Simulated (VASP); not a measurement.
# Si16CO in VASP: notebook, part 2 of 2

VASP 6.6.1. Earlier steps stand in the parts before.

## Step 3: Single point, PBE+D3(BJ)

Input file INCAR:

```
PREC     = Accurate       # precision mode
ENCUT    = 520            # plane-wave cutoff, eV
EDIFF    = 1E-6           # SCF threshold, eV
ISMEAR   = 0              # smearing method
SIGMA    = 0.05           # smearing width, eV
LREAL    = F              # projectors in reciprocal space
LASPH    = T              # aspherical terms in the spheres
NELM     = 120            # most SCF steps
ALGO     = Normal         # electronic algorithm
ISIF     = 2              # what is computed and relaxed
LWAVE    = F              # write WAVECAR
LCHARG   = T              # write CHGCAR
LDIPOL   = T            
IDIPOL   = 3            
DIPOL    = 0.5 0.5 0.295
GGA      = PE             # functional
IVDW     = 12             # dispersion correction
LELF     = T              # ELF
LVHAR    = T            
LVACPOTAV= T            
NBANDS   = 52             # bands
GGA_COMPAT= F            
NELMDL   = -8
```

Input file KPOINTS:

```
regular mesh
0
Gamma
  4 4 1
```

Input file POSCAR:

```
Si16CO
1.0
    7.6310340394      0.0000000000      0.0000000000
    0.0000000000      6.3129357895      0.0000000000
    0.0000000000      0.0000000000     23.0818711397
Si O C
16 1 1
Direct
    0.0000000000      0.9369021388      0.1732961759
    0.5000000000      0.9369021388      0.1732961759
    0.0000000000      0.5630978612      0.1732961759
    0.5000000000      0.5630978612      0.1732961759
    0.2500000000      0.4369021388      0.2210152226
    0.7500000000      0.4369021388      0.2210152226
    0.2500000000      0.0630978612      0.2210152226
    0.7500000000      0.0630978612      0.2210152226
    0.2500000000      0.9332664454      0.3170352467
    0.7500000000      0.9332664454      0.3170352467
    0.2500000000      0.5667335546      0.3170352467
    0.7500000000      0.5667335546      0.3170352467
    0.0000000000      0.4266292815      0.3566379472
    0.5000000000      0.4266292815      0.3566379472
    0.0000000000      0.0733707185      0.3566379472
    0.5000000000      0.0733707185      0.3566379472
    0.0000000000      0.9266292815      0.4909424834
    0.0000000000      0.9266292815      0.5407651340
```

Potentials or basis: VASP PAW PBE potentials, release 64 (Si, O, C).

Started as:

```sh
$ cat potpaw_PBE.64/Si/POTCAR potpaw_PBE.64/O/POTCAR potpaw_PBE.64/C/POTCAR > POTCAR
$ mpirun -np 1 vasp_std > vasp.out
```

OUTCAR:

```text
PREC = Accurate
   ENCUT = 520
   EDIFF = 1E-6
   ISMEAR = 0
   LREAL = F
   LASPH = T
   NELM = 120
   ISIF = 2
   GGA = PE
   IVDW = 12
   NELMDL = -8
 IVDW          = 12

 ion  position               nearest neighbor table
   1  0.000  0.937  0.173-   7 2.34   8 2.34   3 2.36
   2  0.500  0.937  0.173-   7 2.34   8 2.34   4 2.36
   3  0.000  0.563  0.173-   5 2.34   6 2.34   1 2.36
   4  0.500  0.563  0.173-   5 2.34   6 2.34   2 2.36
   5  0.250  0.437  0.221-   3 2.34   4 2.34   7 2.36  11 2.36
   6  0.750  0.437  0.221-   3 2.34   4 2.34   8 2.36  12 2.36
   7  0.250  0.063  0.221-   1 2.34   2 2.34   5 2.36   9 2.36
   8  0.750  0.063  0.221-   1 2.34   2 2.34   6 2.36  10 2.36
   9  0.250  0.933  0.317-  15 2.29  16 2.29  11 2.31   7 2.36
  10  0.750  0.933  0.317-  15 2.29  16 2.29  12 2.31   8 2.36
  11  0.250  0.567  0.317-  13 2.29  14 2.29   9 2.31   5 2.36
  12  0.750  0.567  0.317-  13 2.29  14 2.29  10 2.31   6 2.36
  13  0.000  0.427  0.357-  15 2.23  12 2.29  11 2.29
  14  0.500  0.427  0.357-  16 2.23  12 2.29  11 2.29
  15  0.000  0.073  0.357-  13 2.23  10 2.29   9 2.29
  16  0.500  0.073  0.357-  14 2.23  10 2.29   9 2.29
  17  0.000  0.927  0.491-  18 1.15
  18  0.000  0.927  0.541-  17 1.15

  LATTYP: Found a simple orthorhombic cell.
 ALAT       =     6.3129357895
 B/A-ratio  =     1.2087932293
 C/A-ratio  =     3.6562816270

  Lattice vectors:

 A1 = (   0.0000000000,  -6.3129357895,   0.0000000000)
 A2 = (   7.6310340394,   0.0000000000,   0.0000000000)
 A3 = (   0.0000000000,   0.0000000000,  23.0818711397)

Analysis of symmetry for initial positions (statically):
=====================================================================
 Subroutine PRICEL returns:
 Original cell was already a primitive cell.

 Routine SETGRP: Setting up the symmetry group for a
 simple orthorhombic supercell.

 Subroutine GETGRP returns: Found  2 space group operations
 (whereof  2 operations were pure point group operations)
 out of a pool of  8 trial point group operations.

The static configuration has the point symmetry C_1h.

Analysis of symmetry for dynamics (positions and initial velocities):
=====================================================================
 Subroutine PRICEL returns:
 Original cell was already a primitive cell.

 Routine SETGRP: Setting up the symmetry group for a
 simple orthorhombic supercell.

 Subroutine GETGRP returns: Found  2 space group operations
 (whereof  2 operations were pure point group operations)
 out of a pool of  8 trial point group operations.

The dynamic configuration has the point symmetry C_1h.

 Subroutine INISYM returns: Found  2 space group operations
 (whereof  2 operations are pure point group operations),
 and found     1 'primitive' translations

----------------------------------------------------------------------------------------

                                     Primitive cell

  volume of cell :    1111.9513

  direct lattice vectors                    reciprocal lattice vectors
     7.631034039  0.000000000  0.000000000     0.131043840  0.000000000  0.000000000
     0.000000000  6.312935790  0.000000000     0.000000000  0.158404906  0.000000000
     0.000000000  0.000000000 23.081871140     0.000000000  0.000000000  0.043324044

  length of vectors
     7.631034039  6.312935790 23.081871140     0.131043840  0.158404906  0.043324044

[... 82 lines left out ...]
   dimension x,y,z NGXF=   120 NGYF=   96 NGZF=  360
   ions per type =              16   1   1
   NGX,Y,Z   is equivalent  to a cutoff of  13.07, 12.64, 12.96 a.u.
   NGXF,Y,Z  is equivalent  to a cutoff of  26.14, 25.28, 25.93 a.u.
 SYSTEM =  unknown system
   PREC   = accura    normal or accurate (medium, high low for compatibility)
   ISTART =      0    job   : 0-new  1-cont  2-samecut
   ICHARG =      2    charge: 1-file 2-atom 10-const
   ISPIN  =      1    spin polarized calculation?
   LNONCOLLINEAR =      F non collinear calculations
   LSORBIT =      F    spin-orbit coupling
   LASPH  =      T    aspherical Exc in radial PAW
   ENCUT  =  520.0 eV  38.22 Ry    6.18 a.u.  14.19 11.74 42.92*2*pi/ulx,y,z
   NELM   =    120;   NELMIN=  2; NELMDL= -8     # of ELM steps
   EDIFF  = 0.1E-05   stopping-criterion for ELM
   LREAL  =      F    real-space projection
   EDIFFG = 0.1E-04   stopping-criterion for IOM
   NSW    =      0    number of steps for IOM
   IBRION =     -1    ionic relax: 0-MD 1-quasi-New 2-CG
   NFREE  =      0    steps in history (QN), initial steepest desc. (CG)
   ISIF   =      2    stress and relaxation
   ISYM   =      2    0-nonsym 1-usesym 2-fastsym
   POTIM  = 0.5000    time-step for ionic-motion
   TEBEG  =    0.0;   TEEND  =   0.0 temperature during run
   PSTRESS=    0.0 pullay stress
   NELECT =      74.0000    total number of electrons
   NUPDOWN=      -1.0000    fix difference up-down
   EMIN   =  10.00;   EMAX   =-10.00  energy-range for DOS
   EFERMI =   0.00;   METHOD = LEGACY
   ISMEAR =     0;   SIGMA  =   0.05  broadening in eV -4-tet -1-fermi 0-gaus
   EFERMI_NEDOS =   21; number of points for ismear=-14 and -15
   IALGO  =     38    algorithm
   IMIX   =      4    mixing-type and parameters
     AMIX     =   0.40;   BMIX     =  1.00
     AMIX_MAG =   1.60;   BMIX_MAG =  1.00
  volume/ion in A,a.u.               =      61.78       416.88
  Fermi-wavevector in a.u.,A,eV,Ry     =   0.663422  1.253687  5.988323  0.440129
  Thomas-Fermi vector in A             =   1.736797
   LORBIT       =      0    0 simple, 1 ext, 2 COOP (PROOUT), +10 PAW based schemes
   GGA     = PE    functional components
   LHFCALC =     F    Hartree Fock is set to
   AEXX    =    0.0000 exact exchange contribution
   IVDW    =    12    specifies the selected vdW correction
   LEPSILON=     F    determine dielectric tensor
   LRPA    =     F    only Hartree local field effects (RPA)
 non-spin polarized calculation
 Gauss-broadening in eV      SIGMA  =   0.05
  energy-cutoff  :      520.00
  volume of cell :     1111.95
 maximum number of plane-waves:     29992
 NGX is ok and might be reduce to    60
   NGX = 29   NGY = 23   NGZ = 85

 dipolmoment           0.000000      0.000000      0.000030 electrons x Angstroem

 number of electron      74.0000001 magnetization

 dipolmoment           0.000000      0.000000     -0.038377 electrons x Angstroem

 Free energy of the ion-electron system (eV)
  ---------------------------------------------------
  ext. energy  EPLUGINS =         0.00000000
  ---------------------------------------------------
  free energy    TOTEN  =       -93.51533549 eV

  energy without entropy =      -93.51045514  energy(sigma->0) =      -93.51289532

 E-fermi :  -1.4669     XC(G=0):  -3.6931

 val. band max:       -1.5134720658   @ k =   0.0000   0.2500   0.0000
 cond. band min:      -1.4230446206   @ k =   0.2500   0.5000   0.0000
 fundamental gap:      0.0904274452
 Fermi energy:        -1.4668661982

 k-point     1 :       0.0000    0.0000    0.0000
  band No.  band energies     occupation
      1     -26.2527      2.00000
      2     -13.1301      2.00000
      3     -11.8168      2.00000
      4     -11.4363      2.00000
      5     -11.2332      2.00000
      6     -10.7591      2.00000
[... 457 lines left out ...]
     48       1.8821      0.00000
     49       1.8940      0.00000
 [bands above 49 left out]

------------------------ aborting loop because EDIFF is reached ----------------------------------------

 Edisp (eV)   -4.27225

 E8    (eV) :    -1.8403

  FORCE on cell =-STRESS in cart. coord.  units (eV):
  Direction    XX          YY          ZZ          XY          YZ          ZX
  --------------------------------------------------------------------------------------
  -------------------------------------------------------------------------------------
  Total       3.62664    -2.07336    -3.88750     0.00000    -0.14529     0.00000
  in kB       5.22551    -2.98744    -5.60139     0.00000    -0.20935     0.00000
  external pressure =       -1.12 kB  Pullay stress =        0.00 kB

 VOLUME and BASIS-vectors are now :
 -----------------------------------------------------------------------------
  energy-cutoff  :      520.00
  volume of cell :     1111.95
      direct lattice vectors                 reciprocal lattice vectors
     7.631034039  0.000000000  0.000000000     0.131043840  0.000000000  0.000000000
     0.000000000  6.312935790  0.000000000     0.000000000  0.158404906  0.000000000
     0.000000000  0.000000000 23.081871140     0.000000000  0.000000000  0.043324044

 POSITION                                       TOTAL-FORCE (eV/Angst)
 -----------------------------------------------------------------------------------
      0.00000      5.91460      4.00000         0.000000     -0.775662      0.623725
      3.81552      5.91460      4.00000         0.000000     -0.778117      0.613292
      0.00000      3.55480      4.00000         0.000000      0.772406      0.623902
      3.81552      3.55480      4.00000         0.000000      0.784538      0.643741
      1.90776      2.75814      5.10144         0.001993      0.016616     -0.593107
      5.72328      2.75814      5.10144        -0.001993      0.016616     -0.593107
[... 10 lines left out ...]
      0.00000      5.84975     11.33187         0.000000     -0.059928      0.768847
      0.00000      5.84975     12.48187         0.000000      0.011433     -0.689015
 -----------------------------------------------------------------------------------
    total drift:                               -0.000000     -0.000209      0.001202

  FREE ENERGIE OF THE ION-ELECTRON SYSTEM (eV)
  ---------------------------------------------------
  free  energy   TOTEN  =       -97.7875826503 eV

  energy  without entropy=      -97.7827022977  energy(sigma->0) =      -97.78514247

 vacuum level on the upper side and lower side of the slab         3.121         3.265
```

Run time: 15 min. Hardware: 1 thread of Oxide Virtual Turin-like, shared host; peak memory 1.1 GiB.

What came out:

```
Free energy                : -97.7876 eV
Largest force              : 1.015 eV/Å
Band gap on the k mesh     : zero (bands 37 and 38 overlap by 0.35 eV)
Dispersion energy per atom : -0.237 eV
```

Forces on the atoms (eV/Å):
```
Si   0.000 -0.776  0.624
Si   0.000 -0.778  0.613
Si   0.000  0.772  0.624
Si   0.000  0.785  0.644
Si   0.002  0.017 -0.593
Si  -0.002  0.017 -0.593
Si  -0.010 -0.011 -0.583
Si   0.010 -0.011 -0.583
Si   0.002 -0.011  0.007
Si  -0.002 -0.011  0.007
Si  -0.005 -0.011 -0.008
Si   0.005 -0.011 -0.008
Si   0.000 -0.059  0.006
Si   0.000 -0.065 -0.029
Si   0.000  0.137 -0.200
Si   0.000  0.066 -0.009
O    0.000 -0.060  0.769
C    0.000  0.011 -0.689
```

## Step 4: Single point, PBE+D3(BJ)

Input file INCAR:

```
SYSTEM = Si16CO
PREC = Accurate
ENCUT = 520
EDIFF = 1E-6
ISMEAR = 0
SIGMA = 0.05
LREAL = .FALSE.
LASPH = .TRUE.
NELM = 120
ALGO = Normal
ISIF = 2
LWAVE = .FALSE.
LCHARG = .FALSE.
LDIPOL = .TRUE.
IDIPOL = 3
DIPOL = 0.5 0.5 0.295
GGA = PE
IVDW = 12
NBANDS = 52
GGA_COMPAT = .FALSE.
NELMDL = -8
```

Input file KPOINTS:

```
Automatic mesh
0
G
  4 4 1
  0 0 0
```

POSCAR, as its differences from that of step 3:

```diff
@@ -24,3 +24,3 @@
     0.5000000000      0.0733707185      0.3566379472
-    0.0000000000      0.9266292815      0.4909424834
-    0.0000000000      0.9266292815      0.5407651340
+    0.2500000000      0.4266292815      0.4909424834
+    0.2500000000      0.4266292815      0.5407651340
```

Potentials or basis: VASP PAW PBE potentials, release 64 (Si, O, C).

Started as:

```sh
$ cat potpaw_PBE.64/Si/POTCAR potpaw_PBE.64/O/POTCAR potpaw_PBE.64/C/POTCAR > POTCAR
$ mpirun -np 1 vasp_std > vasp.out
```

OUTCAR:

```text
SYSTEM = Si16CO
   PREC = Accurate
   ENCUT = 520
   EDIFF = 1E-6
   ISMEAR = 0
   LREAL = .FALSE.
   LASPH = .TRUE.
   NELM = 120
   ISIF = 2
   GGA = PE
   IVDW = 12
   NELMDL = -8
 IVDW          = 12

 ion  position               nearest neighbor table
   1  0.000  0.937  0.173-   7 2.34   8 2.34   3 2.36
   2  0.500  0.937  0.173-   7 2.34   8 2.34   4 2.36
   3  0.000  0.563  0.173-   5 2.34   6 2.34   1 2.36
   4  0.500  0.563  0.173-   5 2.34   6 2.34   2 2.36
   5  0.250  0.437  0.221-   3 2.34   4 2.34   7 2.36  11 2.36
   6  0.750  0.437  0.221-   3 2.34   4 2.34   8 2.36  12 2.36
   7  0.250  0.063  0.221-   1 2.34   2 2.34   5 2.36   9 2.36
   8  0.750  0.063  0.221-   1 2.34   2 2.34   6 2.36  10 2.36
   9  0.250  0.933  0.317-  15 2.29  16 2.29  11 2.31   7 2.36
  10  0.750  0.933  0.317-  15 2.29  16 2.29  12 2.31   8 2.36
  11  0.250  0.567  0.317-  13 2.29  14 2.29   9 2.31   5 2.36
  12  0.750  0.567  0.317-  13 2.29  14 2.29  10 2.31   6 2.36
  13  0.000  0.427  0.357-  15 2.23  12 2.29  11 2.29
  14  0.500  0.427  0.357-  16 2.23  12 2.29  11 2.29
  15  0.000  0.073  0.357-  13 2.23  10 2.29   9 2.29
  16  0.500  0.073  0.357-  14 2.23  10 2.29   9 2.29
[... 683 lines left out ...]
     48       1.8659      0.00000
     49       1.8851      0.00000
 [bands above 49 left out]

------------------------ aborting loop because EDIFF is reached ----------------------------------------

 vacuum level on the upper side and lower side of the slab       (xc-potential included)        -0.154        -0.090

 Edisp (eV)   -4.27656

 E8    (eV) :    -1.8423

  FORCE on cell =-STRESS in cart. coord.  units (eV):
  Direction    XX          YY          ZZ          XY          YZ          ZX
  --------------------------------------------------------------------------------------
  -------------------------------------------------------------------------------------
  Total       3.72001    -2.09307    -4.08295     0.00000     0.01834     0.00000
  in kB       5.36006    -3.01583    -5.88299     0.00000     0.02642     0.00000
  external pressure =       -1.18 kB  Pullay stress =        0.00 kB

 VOLUME and BASIS-vectors are now :
 -----------------------------------------------------------------------------
  energy-cutoff  :      520.00
  volume of cell :     1111.95
      direct lattice vectors                 reciprocal lattice vectors
     7.631034039  0.000000000  0.000000000     0.131043840  0.000000000  0.000000000
     0.000000000  6.312935790  0.000000000     0.000000000  0.158404906  0.000000000
     0.000000000  0.000000000 23.081871140     0.000000000  0.000000000  0.043324044

 POSITION                                       TOTAL-FORCE (eV/Angst)
 -----------------------------------------------------------------------------------
      0.00000      5.91460      4.00000         0.003104     -0.775333      0.629907
      3.81552      5.91460      4.00000        -0.003104     -0.775333      0.629907
      0.00000      3.55480      4.00000        -0.002660      0.774577      0.621861
      3.81552      3.55480      4.00000         0.002660      0.774577      0.621861
      1.90776      2.75814      5.10144         0.000000      0.011930     -0.583077
      5.72328      2.75814      5.10144         0.000000      0.013913     -0.587131
[... 10 lines left out ...]
      1.90776      2.69328     11.33187         0.000000      0.006041      0.721761
      1.90776      2.69328     12.48187         0.000000     -0.001435     -0.707947
 -----------------------------------------------------------------------------------
    total drift:                                0.000000     -0.000168      0.001296

  FREE ENERGIE OF THE ION-ELECTRON SYSTEM (eV)
  ---------------------------------------------------
  free  energy   TOTEN  =       -97.8139092745 eV

  energy  without entropy=      -97.8093237152  energy(sigma->0) =      -97.81161649

 vacuum level on the upper side and lower side of the slab         3.069         3.140
```

OSZICAR:

```text
N       E                     dE             d eps       ncg     rms          rms(c)
DAV:   1     0.434098590716E+03    0.43410E+03   -0.23226E+04   936   0.102E+03
DAV:   2    -0.316982728224E+02   -0.46580E+03   -0.45078E+03  1316   0.191E+02
DAV:   3    -0.943924164663E+02   -0.62694E+02   -0.62003E+02  1144   0.696E+01
[... 19 lines left out ...]
DAV:  23    -0.935373324718E+02   -0.33053E-04   -0.24601E-06   968   0.368E-03    0.168E-03
DAV:  24    -0.935373454689E+02   -0.12997E-04   -0.80962E-07   816   0.253E-03    0.139E-03
DAV:  25    -0.935373492351E+02   -0.37662E-05   -0.14647E-07   744   0.119E-03    0.795E-04
DAV:  26    -0.935373520480E+02   -0.28129E-05   -0.18085E-07   776   0.102E-03    0.532E-04
DAV:  27    -0.935373530031E+02   -0.95504E-06   -0.48899E-08   728   0.622E-04
   1 F= -.97813909E+02 E0= -.97811616E+02  d E =-.458556E-02
```

Run time: 16 min. Hardware: 1 thread of Oxide Virtual Turin-like, shared host; peak memory 1.1 GiB.

What came out:

| Property | Result |
| --- | --- |
| Free energy | -97.8139 eV |
| Largest force | 0.999 eV/Å |
| Band gap on the k mesh | zero (bands 37 and 38 overlap by 0.36 eV) |
| Dispersion energy per atom | -0.238 eV |

Forces in eV/Å, atoms in the order of the input:
```
Si   0.003 -0.775  0.630
Si  -0.003 -0.775  0.630
Si  -0.003  0.775  0.622
Si   0.003  0.775  0.622
Si   0.000  0.012 -0.583
Si   0.000  0.014 -0.587
Si   0.000 -0.016 -0.593
Si   0.000 -0.013 -0.594
Si   0.000  0.000 -0.007
Si   0.000  0.003 -0.002
Si   0.000  0.009  0.005
Si   0.000 -0.001 -0.006
Si  -0.012 -0.066 -0.055
Si   0.012 -0.066 -0.055
Si  -0.005  0.061 -0.020
Si   0.005  0.061 -0.020
O    0.000  0.006  0.722
C    0.000 -0.001 -0.708
```

## Step 5: Summary

```csv
cell,gap on the mesh (eV),largest force (eV/Å)
"as given, atomic positions A",none,1.01
"as given, atomic positions B",none,1.01
"as given, atomic positions C",none,1.00
```

Alike in all rows: task single point; level PBE+D3(BJ); potentials or basis VASP PAW PBE potentials, release 64 (Si, O, C); no spin polarisation; k mesh 4 × 4 × 1; cutoff (eV) 520; smearing gaussian 0.05 eV.

Total energies depend on the potentials used, so only differences within one code and one set of settings carry meaning.

The gap in the log of VASP goes by the Fermi energy; the results here count the filled bands.